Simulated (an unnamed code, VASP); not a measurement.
# Cross-check of CuF2 between VASP and the unnamed code

Wanted: the spread between two codes on one cell, functional and k mesh. The cell is taken from a series of VASP runs on this material, whose earlier steps may have relaxed, scaled or displaced it; both programs get it as it stands.

Method: plane waves, with VASP 6.6.1 beside it; single point at PBEsol, single point at PBE and single point at PBEsol, DFT+U, spin-orbit coupling, in the unnamed code.

### Step 1. Starting point

The structure is monoclinic, space group P2_1/c (No. 14). Conventional cell: a = 3.320 Å, b = 4.540 Å, c = 5.343 Å, α = 90.00°, β = 121.44°, γ = 90.00°. Nearest to Cu lie 6 F at 1.91 to 2.31 Å. Nearest to F lie 3 Cu at 1.91 to 2.31 Å. Farther neighbours and most contacts between anions are not listed.

### Step 2. VASP: single point, PBEsol

With cell and atoms fixed, the geometry can't cause a difference; cores, projectors, grids and the points listed under the comparison can.

Lines of VASP's logs that name or quote its potential files are left out.

The input, INCAR:

```
SYSTEM = CuF2
PREC = Accurate
ENCUT = 480
EDIFF = 1E-07
NELM = 200
ISMEAR = 0
SIGMA = 0.03
LREAL = .FALSE.
ALGO = Normal
GGA = PS
NBANDS = 34
ISPIN = 2
MAGMOM = 0.72 -0.72 0 0 0 0
LASPH = .TRUE.
LMAXMIX = 4
LORBIT = 11
LWAVE = .FALSE.
LCHARG = .FALSE.
KPAR = 8
```

The input, POSCAR:

```
CuF2
1.0
    3.3200000000      0.0000000000      0.0000000000
    0.0000000000      4.5400000000      0.0000000000
   -2.7868682953      0.0000000000      4.5589330534
Cu F
2 4
Direct
    0.0000000000      0.5000000000      0.5000000000
    0.0000000000      0.0000000000      0.0000000000
    0.2560000000      0.2000000000      0.8000000000
    0.7440000000      0.7000000000      0.7000000000
    0.7440000000      0.8000000000      0.2000000000
    0.2560000000      0.3000000000      0.3000000000
```

The input, KPOINTS:

```
Automatic mesh
0
Gamma
8 6 6
0 0 0
```

The projector-augmented-wave data sets are Cu and F (PBE family, release 64).

On the command line:

```console
mpirun -np 8 vasp_std
```

Numbers of over 12 decimals in the logs are rounded to 6 here.

The program printed:

```text
[banner, memory and clock lines left out]
running    8 mpi-ranks, on    1 nodes
 distrk:  each k-point on    1 cores,    8 groups
 distr:  one band on    1 cores,    1 groups

 POSCAR found type information on POSCAR CuF
 POSCAR found :  2 types and       6 ions
|                                                                             |
|           W    W    AA    RRRRR   N    N  II  N    N   GGGG   !!!           |
|           W    W   A  A   R    R  NN   N  II  NN   N  G    G  !!!           |
|           W    W  A    A  R    R  N N  N  II  N N  N  G       !!!           |
|           W WW W  AAAAAA  RRRRR   N  N N  II  N  N N  G  GGG   !            |
|           WW  WW  A    A  R   R   N   NN  II  N   NN  G    G                |
|           W    W  A    A  R    R  N    N  II  N    N   GGGG   !!!           |
|                                                                             |
|     For optimal performance we recommend to set                             |
|       NCORE = 2 up to number-of-cores-per-socket                            |
|     NCORE specifies how many cores store one orbital (NPAR=cpu/NCORE).      |
|     This setting can greatly improve the performance of VASP for DFT.       |
|     The default, NCORE=1 might be grossly inefficient on modern             |
|     multi-core architectures or massively parallel machines. Do your        |
|     Unfortunately you need to use the default for GW and RPA                |
|     calculations (for HF NCORE is supported but not extensively tested      |
|     yet).                                                                   |
|                                                                             |

|                                                                             |
|               ----> ADVICE to this user running VASP <----                  |
|                                                                             |
|     You enforced a specific xc type in the INCAR file but a different       |
|     [... a line on the potential file left out ...]
|     I HOPE YOU KNOW WHAT YOU ARE DOING!                                     |
|                                                                             |

 LDA part: xc-table for (Slater+PW92), standard interpolation
 POSCAR, INCAR and KPOINTS ok, starting setup
 FFT: planning ... GRIDC
 FFT: planning ... GRID_SOFT
 FFT: planning ... GRID
 WAVECAR not read
 entering main loop
       N       E                     dE             d eps       ncg     rms          rms(c)
DAV:   1     0.603373976200E+03    0.60337E+03   -0.23523E+04 14648   0.196E+03
DAV:   2     0.542633130641E+02   -0.54911E+03   -0.50386E+03 15002   0.475E+02
DAV:   3    -0.272414017543E+02   -0.81505E+02   -0.78287E+02 16282   0.202E+02
DAV:   4    -0.306821803456E+02   -0.34408E+01   -0.34139E+01 19348   0.452E+01
DAV:   5    -0.307396603467E+02   -0.57480E-01   -0.57396E-01 17684   0.548E+00    0.154E+01
DAV:   6    -0.258463500060E+02    0.48933E+01   -0.32175E+01 19170   0.100E+02    0.766E+00
DAV:   7    -0.253388418416E+02    0.50751E+00   -0.45476E+00 19646   0.740E+01    0.310E+00
DAV:   8    -0.253369671926E+02    0.18746E-02   -0.75638E-01 21240   0.771E+00    0.157E+00
DAV:   9    -0.252914844513E+02    0.45483E-01   -0.62847E-02 22882   0.809E+00    0.817E-01
DAV:  10    -0.252960175428E+02   -0.45331E-02   -0.20735E-02 21632   0.198E+00    0.340E-01
DAV:  11    -0.252955390514E+02    0.47849E-03   -0.15208E-03 21534   0.164E+00    0.851E-02
DAV:  12    -0.252956312671E+02   -0.92216E-04   -0.76942E-04 21584   0.280E-01    0.503E-02
DAV:  13    -0.252956515766E+02   -0.20309E-04   -0.16840E-04 20820   0.204E-01    0.268E-02
DAV:  14    -0.252956542480E+02   -0.26714E-05   -0.49232E-05 22040   0.872E-02    0.191E-02
DAV:  15    -0.252956611967E+02   -0.69487E-05   -0.17019E-05 21522   0.632E-02    0.106E-02
DAV:  16    -0.252956606867E+02    0.50998E-06   -0.32980E-06 22298   0.330E-02    0.511E-03
DAV:  17    -0.252956606889E+02   -0.21209E-08   -0.56192E-07 13976   0.159E-02
   1 F= -.25295661E+02 E0= -.25295658E+02  d E =-.546061E-05  mag=     0.0000
```

Parts of OUTCAR (step 2):

```text
ion  position               nearest neighbor table
   1  0.000  0.500  0.500-   4 1.91   6 1.91   5 1.93   3 1.93   4 2.31   6 2.31
   2  0.000  0.000  0.000-   3 1.91   5 1.91   4 1.93   6 1.93   5 2.31   3 2.31
   3  0.256  0.200  0.800-   2 1.91   1 1.93   2 2.31
   4  0.744  0.700  0.700-   1 1.91   2 1.93   1 2.31
   5  0.744  0.800  0.200-   2 1.91   1 1.93   2 2.31
   6  0.256  0.300  0.300-   1 1.91   2 1.93   1 2.31

  LATTYP: Found a simple monoclinic cell.
 ALAT       =     3.3200000000
 B/A-ratio  =     1.3674698795
 C/A-ratio  =     1.3825301205
 COS(beta)  =    -0.1161506982

 Subroutine GETGRP returns: Found  4 space group operations
 (whereof  2 operations were pure point group operations)

The static configuration has the point symmetry S_2 .
 The point group associated with its full space group is C_2h.

 Found    104 irreducible k-points:

   k-points           NKPTS =    104   k-points in BZ     NKDIM =    104   number of bands    NBANDS=     34

   dimension x,y,z NGX =    24 NGY =   32 NGZ =   40
   dimension x,y,z NGXF=    48 NGYF=   64 NGZF=   80

   ENCUT  =  480.0 eV  35.28 Ry    5.94 a.u.   5.93  8.11  9.55*2*pi/ulx,y,z

   NELECT =      50.0000    total number of electrons

 k-points in reciprocal lattice and weights: Automatic mesh
   0.00000000  0.00000000  0.00000000       0.003
   0.12500000  0.00000000  0.00000000       0.007
   0.25000000  0.00000000  0.00000000       0.007
   0.37500000  0.00000000 -0.00000000       0.007
   0.50000000  0.00000000  0.00000000       0.003
   0.00000000  0.16666667  0.00000000       0.007
   0.12500000  0.16666667  0.00000000       0.014
   0.25000000  0.16666667  0.00000000       0.014
   0.37500000  0.16666667 -0.00000000       0.014
[...]
0.37500000  0.50000000  0.50000000       0.007
   0.50000000  0.50000000  0.50000000       0.003

 average (electrostatic) potential at core
       1 -68.9563       2 -68.9563       3 -77.3714       4 -77.3714       5 -77.3714
       6 -77.3714

 E-fermi :   1.5483

 spin component 1
 k-point     1 :       0.0000    0.0000    0.0000
  band No.  band energies     occupation
    ...
     21       0.0127      1.00000
     22       0.3327      1.00000
     23       0.5926      1.00000
     24       1.1621      1.00000
     25       1.4955      0.99360
     26       2.3472      0.00000
     27       4.7364      0.00000
     28      10.0927      0.00000
     29      10.2184      0.00000
     30      11.0981      0.00000
    ...

 k-point     2 :       0.1250    0.0000    0.0000
  band No.  band energies     occupation
    ...
     21       0.1175      1.00000
     22       0.4657      1.00000
     23       0.5510      1.00000
     24       1.0193      1.00000
     25       1.3429      1.00000
     26       2.3301      0.00000
     27       5.2569      0.00000
     28      10.3239      0.00000
     29      10.5095      0.00000
     30      11.4045      0.00000
    ...

 k-point     3 :       0.2500    0.0000    0.0000
  band No.  band energies     occupation
    ...
     21       0.2650      1.00000
     22       0.4536      1.00000
     23       0.6536      1.00000
     24       0.7443      1.00000
     25       1.0491      1.00000
     26       2.3164      0.00000
     27       6.5695      0.00000
     28      10.4751      0.00000
     29      11.3461      0.00000
     30      12.0423      0.00000
    ...

 k-point     4 :       0.3750    0.0000   -0.0000
  band No.  band energies     occupation
    ...
     21       0.2478      1.00000
     22       0.3627      1.00000
     23       0.4512      1.00000
     24       0.5705      1.00000
     25       1.2315      1.00000
     26       2.3371      0.00000
     27       8.1988      0.00000
     28      10.6048      0.00000
     29      11.2633      0.00000
     30      11.6834      0.00000
    ...

 k-point     5 :       0.5000    0.0000    0.0000
  band No.  band energies     occupation
    ...
     21       0.1634      1.00000
     22       0.3248      1.00000
     23       0.4122      1.00000
     24       0.5299      1.00000
     25       1.3737      1.00000
     26       2.3567      0.00000
     27       9.4595      0.00000
     28      10.3717      0.00000
     29      10.7692      0.00000
     30      11.1295      0.00000
    ...

 k-point     6 :       0.0000    0.1667    0.0000
  band No.  band energies     occupation
    ...
     21       0.0272      1.00000
     22       0.3508      1.00000
     23       0.5552      1.00000
     24       1.1229      1.00000
     25       1.4549      0.99999
     26       2.2864      0.00000
     27       5.1199      0.00000
     28       9.6125      0.00000
     29      10.3729      0.00000
     30      11.2226      0.00000
    ...

  Total       -0.3044028     -0.6899805     -0.7684343      0.0000000      0.0000000      0.0975952
  in kB       -7.0974454    -16.0875621    -17.9167880      0.0000000      0.0000000      2.2755264
  external PRESSURE =     -13.7005985 kB  Pullay stress =       0.0000000 kB

  energy-cutoff  :      480.00
  volume of cell :       68.72
      direct lattice vectors                 reciprocal lattice vectors
     3.320000000  0.000000000  0.000000000     0.301204819  0.000000000  0.184126012
     0.000000000  4.540000000  0.000000000     0.000000000  0.220264317  0.000000000
    -2.786868295  0.000000000  4.558933053     0.000000000  0.000000000  0.219349569

 POSITION                                       TOTAL-FORCE (eV/Angst)
 -----------------------------------------------------------------------------------
     -1.39343      2.27000      2.27947         0.000000      0.000000      0.000000
      0.00000      0.00000      0.00000        -0.000000      0.000000      0.000000
     -1.37957      0.90800      3.64715        -0.003529      0.158138     -0.160142
      0.51927      3.17800      3.19125         0.003529      0.158138      0.160142
      1.91271      3.63200      0.91179         0.003529     -0.158138      0.160142
      0.01386      1.36200      1.36768        -0.003529     -0.158138     -0.160142
 -----------------------------------------------------------------------------------
    total drift:                                0.000000      0.000000     -0.000000

  FREE ENERGIE OF THE ION-ELECTRON SYSTEM (eV)
  ---------------------------------------------------
  free  energy   TOTEN  =       -25.2956606889 eV

  energy  without entropy=      -25.2956552282  energy(sigma->0) =      -25.29565796

 total charge
# of ion       s       p       d       tot
------------------------------------------
    1        0.301   0.335   9.083   9.719
    2        0.301   0.335   9.083   9.719
    3        1.741   4.327   0.000   6.069
    4        1.741   4.327   0.000   6.069
    5        1.741   4.327   0.000   6.069
    6        1.741   4.327   0.000   6.069
--------------------------------------------------
tot          7.567  17.980  18.166  43.714

 magnetization (x)
# of ion       s       p       d       tot
------------------------------------------
    1       -0.004  -0.004   0.591   0.583
    2        0.004   0.004  -0.591  -0.583
    3        0.000   0.000   0.000   0.000
    4       -0.000  -0.000   0.000  -0.000
    5        0.000   0.000   0.000   0.000
    6       -0.000  -0.000   0.000  -0.000
--------------------------------------------------
tot          0.000   0.000   0.000   0.000

[... 1 further part left out ...]
```

The run ends at a pressure of -1.37 GPa, with forces up to 0.23 eV/Å.

(Continued in part 2 of 3.)

[Lines on the potential files, build, host, timing and source positions are cut from VASP's logs without a mark.]

[Logs are printed without paths, hosts, clocks, repeated set-up lines and the standing remarks that a program may print on its own settings, such as how far it seeks lower states.]

[Hosts, paths, dates, database ids (printed as entryN), source tags and the programs' standing remarks are cut or masked in the printed files.]
